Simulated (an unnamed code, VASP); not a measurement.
# Te24Mo5W7 (Mo0.45W0.55Te2, orthorhombic Td): VASP beside the unnamed code, part 2 of 2

Aim: how closely do two programs agree when they are given the same cell, functional and k mesh? The cell is invented: As first built, before any earlier steps moved the atoms or strained the cell (in the runner's words): 3x1x1 conventional cells of the Te2W type (36 atoms: 5 Mo, 24 Te, 7 W); W/Mo share their sites, one random draw; start lattice of Te2W; atoms moved at random by 0.02 A. It may not be a known or stable phase. Of the first pair: The structure shown is the start of the unnamed-code relaxation below; VASP solves that cell, so the two are compared at the walk's first step.

VASP 6.6.1 and the unnamed code.

So far: The starting structure; the unnamed code: relaxation, PBE.

## Step 3: VASP: single point, PBE, start cell, pair 1

Level of this step: PBE, no spin polarisation; plane waves and PAW (Mo_sv, Te, W); invented cell (VASP).

The same cell, functional, mesh and smearing now go to VASP, with its own data sets.

Lines of VASP's logs that name or quote its potential files are left out.

INCAR

```
SYSTEM = Te24Mo5W7
PREC = Accurate
ENCUT = 520
EDIFF = 1E-06
NELM = 120
ISMEAR = 1
SIGMA = 0.15
LREAL = Auto
ALGO = Normal
GGA = PE
NBANDS = 156
LASPH = .TRUE.
LORBIT = 11
LWAVE = .FALSE.
LCHARG = .FALSE.
ISIF = 2
ISYM = 0
GGA_COMPAT = .FALSE.
EFERMI = MIDGAP
KPAR = 4
```

POSCAR

```
Te24Mo5W7
1.0
   10.4880000000      0.0000000000      0.0000000000
    0.0000000000      6.2820000000      0.0000000000
    0.0000000000      0.0000000000     14.0700000000
Mo Te W
5 24 7
Direct
    0.1692219680      0.0979305954      0.9991186923
    0.5009344012      0.1006367399      0.0001492537
    0.3315598780      0.9004138809      0.5009879176
    0.8307684973      0.0980420248      0.9972992182
    0.6642067124      0.8946354664      0.4996730633
    0.1642543860      0.7067653613      0.9037171286
    0.9996376812      0.2860872334      0.4027292111
    0.9999141876      0.6444603629      0.6529211087
    0.1657608696      0.3527857370      0.1539516702
    0.1686880244      0.1457338427      0.6106467662
    0.0016876430      0.8498408150      0.1105401564
    0.0002097635      0.2000000000      0.8582587065
    0.1668096873      0.8045367717      0.3577967306
    0.5016399695      0.7062878064      0.9025870647
    0.3371472159      0.2965297676      0.4017981521
    0.3334763539      0.6459407832      0.6548329780
    0.5012967201      0.3556829035      0.1560483298
    0.5027364607      0.1461477237      0.6109879176
    0.3324466056      0.8521171601      0.1090120824
    0.3322273074      0.1991722381      0.8612793177
    0.5021834477      0.7959885387      0.3588699360
    0.8345728452      0.6995542821      0.9028429282
    0.6664759725      0.2981056988      0.4044776119
    0.6660373760      0.6429321872      0.6547405828
    0.8362414188      0.3545367717      0.1546695096
    0.8340102975      0.1479146769      0.6104193319
    0.6645404272      0.8516555237      0.1100710732
    0.6688882532      0.2018783827      0.8599715707
    0.8346109840      0.7991244826      0.3614996446
    0.9999904653      0.4604584527      0.0130703625
    0.1673340961      0.5360235594      0.5120113717
    0.9994183829      0.8976281439      0.5002274343
    0.3376144165      0.4559535180      0.0140085288
    0.5003909230      0.5429640242      0.5146481876
    0.6662662090      0.4608404967      0.0156432125
    0.8313596491      0.5411493155      0.5149466951
```

KPOINTS

```
Points of the shifted mesh
16
Reciprocal
 0.2500000000  0.1250000000  0.2500000000 1
 0.2500000000  0.1250000000  0.7500000000 1
 0.2500000000  0.3750000000  0.2500000000 1
 0.2500000000  0.3750000000  0.7500000000 1
 0.2500000000  0.6250000000  0.2500000000 1
 0.2500000000  0.6250000000  0.7500000000 1
 0.2500000000  0.8750000000  0.2500000000 1
 0.2500000000  0.8750000000  0.7500000000 1
 0.7500000000  0.1250000000  0.2500000000 1
 0.7500000000  0.1250000000  0.7500000000 1
 0.7500000000  0.3750000000  0.2500000000 1
 0.7500000000  0.3750000000  0.7500000000 1
 0.7500000000  0.6250000000  0.2500000000 1
 0.7500000000  0.6250000000  0.7500000000 1
 0.7500000000  0.8750000000  0.2500000000 1
 0.7500000000  0.8750000000  0.7500000000 1
```

PAW data sets: Mo_sv, Te and W (PBE family, release 64).

The run is started by

```
$ mpirun -np 4 vasp_std
```

Numbers of over 12 decimals in the logs are rounded to 6 here.

The program printed:

```text
[banner, memory and clock lines left out]
running    4 mpi-ranks, on    1 nodes
[...]
LDA part: xc-table for (Slater+PW92), standard interpolation
 POSCAR, INCAR and KPOINTS ok, starting setup
[...]
entering main loop
       N       E                     dE             d eps       ncg     rms          rms(c)
DAV:   1     0.169314060681E+04    0.16931E+04   -0.11541E+05  5504   0.142E+03
DAV:   2    -0.624576216118E+02   -0.17556E+04   -0.16910E+04  6060   0.296E+02
DAV:   3    -0.226464449769E+03   -0.16401E+03   -0.15804E+03  6344   0.898E+01
DAV:   4    -0.233867593639E+03   -0.74031E+01   -0.73012E+01  6272   0.177E+01
[...]
DAV:  17    -0.226391485142E+03    0.22970E-04   -0.13948E-04  6648   0.315E-02    0.105E-01
DAV:  18    -0.226391482961E+03    0.21814E-05   -0.37167E-05  6560   0.150E-02    0.716E-02
DAV:  19    -0.226391482198E+03    0.76280E-06   -0.66709E-06  5776   0.698E-03
   1 F= -.22639148E+03 E0= -.22639122E+03  d E =-.777123E-03
```

From OUTCAR (step 3):

```text
  Total        6.9572413     13.2931513     13.0082549      0.1744079     -0.7681157      0.8066310
  in kB       12.0243869     22.9749102     22.4825160      0.3014339     -1.3275550      1.3941220
  external PRESSURE =      19.1606044 kB  Pullay stress =       0.0000000 kB

 POSITION                                       TOTAL-FORCE (eV/Angst)
 -----------------------------------------------------------------------------------
      1.77480      0.61520     14.05760        -0.469600      0.201940     -0.029911
      5.25380      0.63220      0.00210         0.055710     -0.042088     -0.313375
      3.47740      5.65640      7.04890         0.359987     -0.048736     -0.797052
      8.71310      0.61590     14.03200         0.452145      0.132536      0.485025
      6.96620      5.62010      7.03040         0.213806      0.568688     -0.189558
      1.72270      4.43990     12.71530         0.364318     -0.120614     -0.058238
     10.48420      1.79720      5.66640        -0.009816      0.316902      0.095635
     10.48710      4.04850      9.18660         0.148560     -0.266586      0.348748
      1.73850      2.21620      2.16610         0.248361      0.162326     -0.096669
      1.76920      0.91550      8.59180        -0.120399      0.196402      0.046280
      0.01770      5.33870      1.55530        -0.200899      0.047962     -0.117918
      0.00220      1.25640     12.07570         0.045501     -0.000323      0.144676
      1.74950      5.05410      5.03420         0.062001     -0.141866      0.230944
      5.26120      4.43690     12.69940        -0.091198     -0.005054      0.029450
[...]
-----------------------------------------------------------------------------------
    total drift:                                0.016880     -0.023566     -0.037000

  FREE ENERGIE OF THE ION-ELECTRON SYSTEM (eV)
  ---------------------------------------------------
  free  energy   TOTEN  =      -226.3914821981 eV

  energy  without entropy=     -226.3907050751  energy(sigma->0) =     -226.39122316

[... 3 further parts left out ...]
[key lines of the parts left out:]
E-fermi :   7.5057
```

This run has no spin polarisation, so a moment on Mo and W, if there is one, isn't seen. The gap is under twice the smearing width, so the edge states are partly filled and the run can't tell a small gap from a semimetal. Methfessel-Paxton smearing is not meant for a cell with a gap.

## Step 4: Comparison

Known differences besides the potentials themselves: the data sets hold 552 valence electrons in the unnamed code (on its default PAW (the set named soft_2) files) and 256 in VASP; the cutoff is 420 eV in the unnamed code and 520 eV in VASP (PREC = Accurate, projectors in real space). Total energies have different zeros and are not compared.

Forces on 10 of the 36 atoms, those with the largest forces and the largest differences (eV/Å; atoms numbered as in POSCAR):

```csv
atom,"unnamed code x, y, z","VASP x, y, z"
Mo3,"0.371, -0.021, -0.804","0.360, -0.049, -0.797"
Mo4,"0.455, 0.106, 0.482","0.452, 0.133, 0.485"
Mo5,"0.207, 0.598, -0.195","0.214, 0.569, -0.190"
Te8,"0.152, -0.272, 0.427","0.149, -0.267, 0.349"
Te17,"-0.058, 0.047, 0.079","-0.054, 0.062, 0.027"
Te20,"0.290, -0.011, -0.551","0.287, 0.012, -0.526"
Te29,"-0.203, -0.013, -0.477","-0.181, -0.030, -0.424"
W30,"0.010, -0.516, 0.254","0.007, -0.513, 0.263"
W31,"-0.011, 0.416, 0.335","-0.026, 0.443, 0.335"
W33,"-0.361, 0.311, 0.399","-0.354, 0.295, 0.403"
```

The forces differ by 22 meV/Å r.m.s., which is 9.4 % of the r.m.s. force of 0.239 eV/Å (both taken over all components).

## Step 5: unnamed code: relaxation, PBE

This run makes the geometry at which the two programs are then compared. The cell compared in this pair holds 1059.05 Å³, against 927.01 Å³ for the pair before.

The structure compared here is the end of the unnamed-code relaxation.

This is the run of step 2 again, met here at its other cell.

## Step 6: VASP: single point, PBE, relaxed cell, pair 2

The same cell, functional, mesh and smearing now go to VASP, with its own data sets.

Edit INCAR of step 3 so:

```diff
@@ -2,3 +2,3 @@
 PREC = Accurate
-ENCUT = 520
+ENCUT = 600
 EDIFF = 1E-06
```

POSCAR

```
Te24Mo5W7
1.0
   10.4739950000     -0.0000120000      0.0003420000
   -0.0000070000      6.3415870000      0.0004130000
    0.0004580000      0.0009260000     15.9443230000
Mo Te W
5 24 7
Direct
    0.1670900000      0.0903300000      0.0001300000
    0.5004100000      0.0903300000      0.0001300000
    0.3345700000      0.9082600000      0.4999700000
    0.8337200000      0.0903200000      0.0001300000
    0.6662400000      0.9082600000      0.4999700000
    0.1670900000      0.6972100000      0.9148000000
    0.0004200000      0.3002900000      0.4146400000
    0.0003900000      0.6507800000      0.6384000000
    0.1670600000      0.3474800000      0.1376700000
    0.1671400000      0.1572000000      0.5988500000
    0.0004000000      0.8405100000      0.0990200000
    0.0004200000      0.1929600000      0.8762800000
    0.1677000000      0.8059200000      0.3758400000
    0.5004100000      0.6972100000      0.9147800000
    0.3337500000      0.3014900000      0.4146000000
    0.3338800000      0.6510300000      0.6375100000
    0.5003900000      0.3474600000      0.1376900000
    0.5004000000      0.1579200000      0.5991200000
    0.3337300000      0.8405400000      0.0990200000
    0.3337500000      0.1929700000      0.8762600000
    0.5004200000      0.8055800000      0.3759100000
    0.8337400000      0.6972100000      0.9148000000
    0.6670900000      0.3015000000      0.4145900000
    0.6669100000      0.6510300000      0.6375100000
    0.8337300000      0.3474600000      0.1376800000
    0.8336600000      0.1572000000      0.5988500000
    0.6670500000      0.8405400000      0.0990200000
    0.6670800000      0.1929700000      0.8762700000
    0.8331400000      0.8059500000      0.3758400000
    0.0004000000      0.4486200000      0.0135600000
    0.1667000000      0.5501900000      0.5136000000
    0.0004000000      0.9063100000      0.4999900000
    0.3337600000      0.4486200000      0.0135600000
    0.5004000000      0.5499900000      0.5133300000
    0.6670500000      0.4486100000      0.0135600000
    0.8341000000      0.5501900000      0.5135900000
```

KPOINTS is that of step 3.

The run is started by

```
$ mpirun -np 4 vasp_std
```

The program printed:

```text
[banner, memory and clock lines left out]
running    4 mpi-ranks, on    1 nodes
[...]
|                                                                             |
|           W    W    AA    RRRRR   N    N  II  N    N   GGGG   !!!           |
|           W    W   A  A   R    R  NN   N  II  NN   N  G    G  !!!           |
|           W    W  A    A  R    R  N N  N  II  N N  N  G       !!!           |
|           W WW W  AAAAAA  RRRRR   N  N N  II  N  N N  G  GGG   !            |
|           WW  WW  A    A  R   R   N   NN  II  N   NN  G    G                |
|           W    W  A    A  R    R  N    N  II  N    N   GGGG   !!!           |
|                                                                             |
|     Inconsistent Bravais lattice types found for crystalline and            |
|     reciprocal lattice:                                                     |
|                                                                             |
|        Crystalline: triclinic                                               |
[...]
|                                                                             |
|     Suggested SOLUTIONS:                                                    |
|      ) Refine the lattice parameters of your structure,                     |
|      ) and/or try changing SYMPREC.                                         |
|                                                                             |

 LDA part: xc-table for (Slater+PW92), standard interpolation
 POSCAR, INCAR and KPOINTS ok, starting setup
[...]
entering main loop
       N       E                     dE             d eps       ncg     rms          rms(c)
DAV:   1     0.186462363866E+04    0.18646E+04   -0.12165E+05  5376   0.157E+03
DAV:   2    -0.535839246417E+02   -0.19182E+04   -0.18531E+04  6004   0.310E+02
DAV:   3    -0.226796959477E+03   -0.17321E+03   -0.16724E+03  6280   0.924E+01
DAV:   4    -0.234938030020E+03   -0.81411E+01   -0.80257E+01  6424   0.179E+01
[...]
DAV:  19    -0.227098440029E+03   -0.62312E-05   -0.63244E-06  5288   0.598E-03    0.286E-02
DAV:  20    -0.227098442648E+03   -0.26186E-05   -0.93295E-06  5152   0.751E-03    0.107E-02
DAV:  21    -0.227098441947E+03    0.70067E-06   -0.14753E-06  3456   0.347E-03
   1 F= -.22709844E+03 E0= -.22710979E+03  d E =0.340340E-01
```

Hardware: 4 MPI ranks of Intel Xeon Platinum 8488C (Sapphire Rapids), shared host.

Parts of OUTCAR (step 6):

```text
  Total       -2.1480023     -1.9980870     -1.6992996     -0.0047362      0.0297687     -0.0333272
  in kB       -3.2495927     -3.0227943     -2.5707755     -0.0071652      0.0450355     -0.0504188
  external PRESSURE =      -2.9477208 kB  Pullay stress =       0.0000000 kB

 POSITION                                       TOTAL-FORCE (eV/Angst)
 -----------------------------------------------------------------------------------
      1.75010      0.57283      0.00217         0.000660      0.019811      0.007025
      5.24129      0.57283      0.00228         0.000148      0.019820      0.005921
      3.50451      5.76027      7.97217        -0.009871     -0.028385      0.008541
      8.73238      0.57276      0.00240         0.002640      0.020375      0.007937
      6.97842      5.76026      7.97229         0.015157     -0.028640      0.008108
      1.75051      4.42226     14.58621        -0.008805     -0.043998      0.017633
      0.00459      1.90470      6.61128        -0.001788      0.042612      0.043777
      0.00437      4.12757     10.17912         0.001193      0.006066     -0.072039
      1.74985      2.20370      2.19526         0.008102      0.021887     -0.044421
      1.75090      0.99745      9.54838        -0.025706      0.012756     -0.022797
      0.00423      5.33026      1.57915         0.008434     -0.014175      0.009284
      0.00480      1.22448     13.97177        -0.004824      0.014711      0.006618
      1.75666      5.11116      5.99290        -0.042424     -0.021384      0.029335
      5.24171      4.42226     14.58601        -0.009051     -0.042234      0.016531
[...]
-----------------------------------------------------------------------------------
    total drift:                               -0.088523      0.100287     -0.244089

  FREE ENERGIE OF THE ION-ELECTRON SYSTEM (eV)
  ---------------------------------------------------
  free  energy   TOTEN  =      -227.0984419473 eV

  energy  without entropy=     -227.1324759838  energy(sigma->0) =     -227.10978663

[... 1 part as in an earlier step ...]

[... 2 further parts left out ...]
[key lines of the parts left out:]
E-fermi :   5.9526
```

The run ends at a pressure of -0.29 GPa, with forces up to 0.072 eV/Å.

## Step 7: Side by side

What differs besides the data sets and the points named for the pairs above, as far as they apply: the data sets hold 552 valence electrons in the unnamed code (on its default PAW (the set named soft_2) files) and 256 in VASP; the cutoff is 420 eV in the unnamed code and 600 eV in VASP (PREC = Accurate, projectors in real space); the unnamed code's pressure holds a Pulay correction, VASP's none. Total energies have different zeros and are not compared.

The two programs side by side:

```
              quantity  unnamed  VASP  difference
        pressure (GPa)    0.00  -0.29       +0.29
gap on the k mesh (eV)   0.314  0.312      +0.001
```

Forces on 7 of the 36 atoms, those with the largest forces and the largest differences (eV/Å; atoms numbered as in POSCAR):

```
atom       unnamed x, y, z            VASP x, y, z
 Te7   0.000, 0.000, 0.000    -0.002, 0.043, 0.044
 Te8   0.000, 0.002, 0.002    0.001, 0.006, -0.072
Te13  0.000, 0.001, -0.001   -0.042, -0.021, 0.029
Te16   0.000, 0.002, 0.001  -0.004, -0.016, -0.052
Te24  -0.001, 0.002, 0.001   0.007, -0.023, -0.056
Te29  0.000, 0.000, -0.001    0.040, -0.017, 0.027
 W32  0.000, -0.001, 0.001    0.003, -0.060, 0.005
```

The forces differ by 23 meV/Å r.m.s., where the r.m.s. force is 0.001 eV/Å in the unnamed code and 0.023 eV/Å in VASP: the atoms lie near their places of rest in the unnamed code, so a percentage would say little (all taken over all components). A gap on the mesh is an upper bound, since the band edges may lie between its points; neither run holds spin-orbit coupling, which can move the band edges of a compound of W.

## Step 8: Results

```json
{
  "r.m.s. force difference (single point, PBE, start cell, pair 1)": "9.4 % of the r.m.s. force",
  "r.m.s. force difference (single point, PBE, relaxed cell, pair 2)": "23 meV/Å"
}
```

What this shows: The r.m.s. force difference is 9.4 % of the r.m.s. force (single point, PBE, start cell, pair 1), beyond the 3 % picked in this series as the mark of a large difference. The data sets hold unlike numbers of valence electrons (552 in the unnamed code and 256 in VASP), so part of the differences may come from the potentials. What causes the difference of the single point, PBE, start cell, pair 1 pair stays open here. What causes the difference of the single point, PBE, relaxed cell, pair 2 pair stays open here. How closely two codes agree says nothing of how well the functional describes the real material.

[Lines on the potential files, build, host, timing and source positions are cut from VASP's logs without a mark.]

[Logs are printed without paths, hosts, clocks, repeated set-up lines and the standing remarks that a program may print on its own settings, such as how far it seeks lower states.]

[Hosts, paths, dates, database ids (printed as entryN), source tags and the programs' standing remarks are cut or masked in the printed files.]

[VASP runs that did not converge can be left out without a line of their own.]
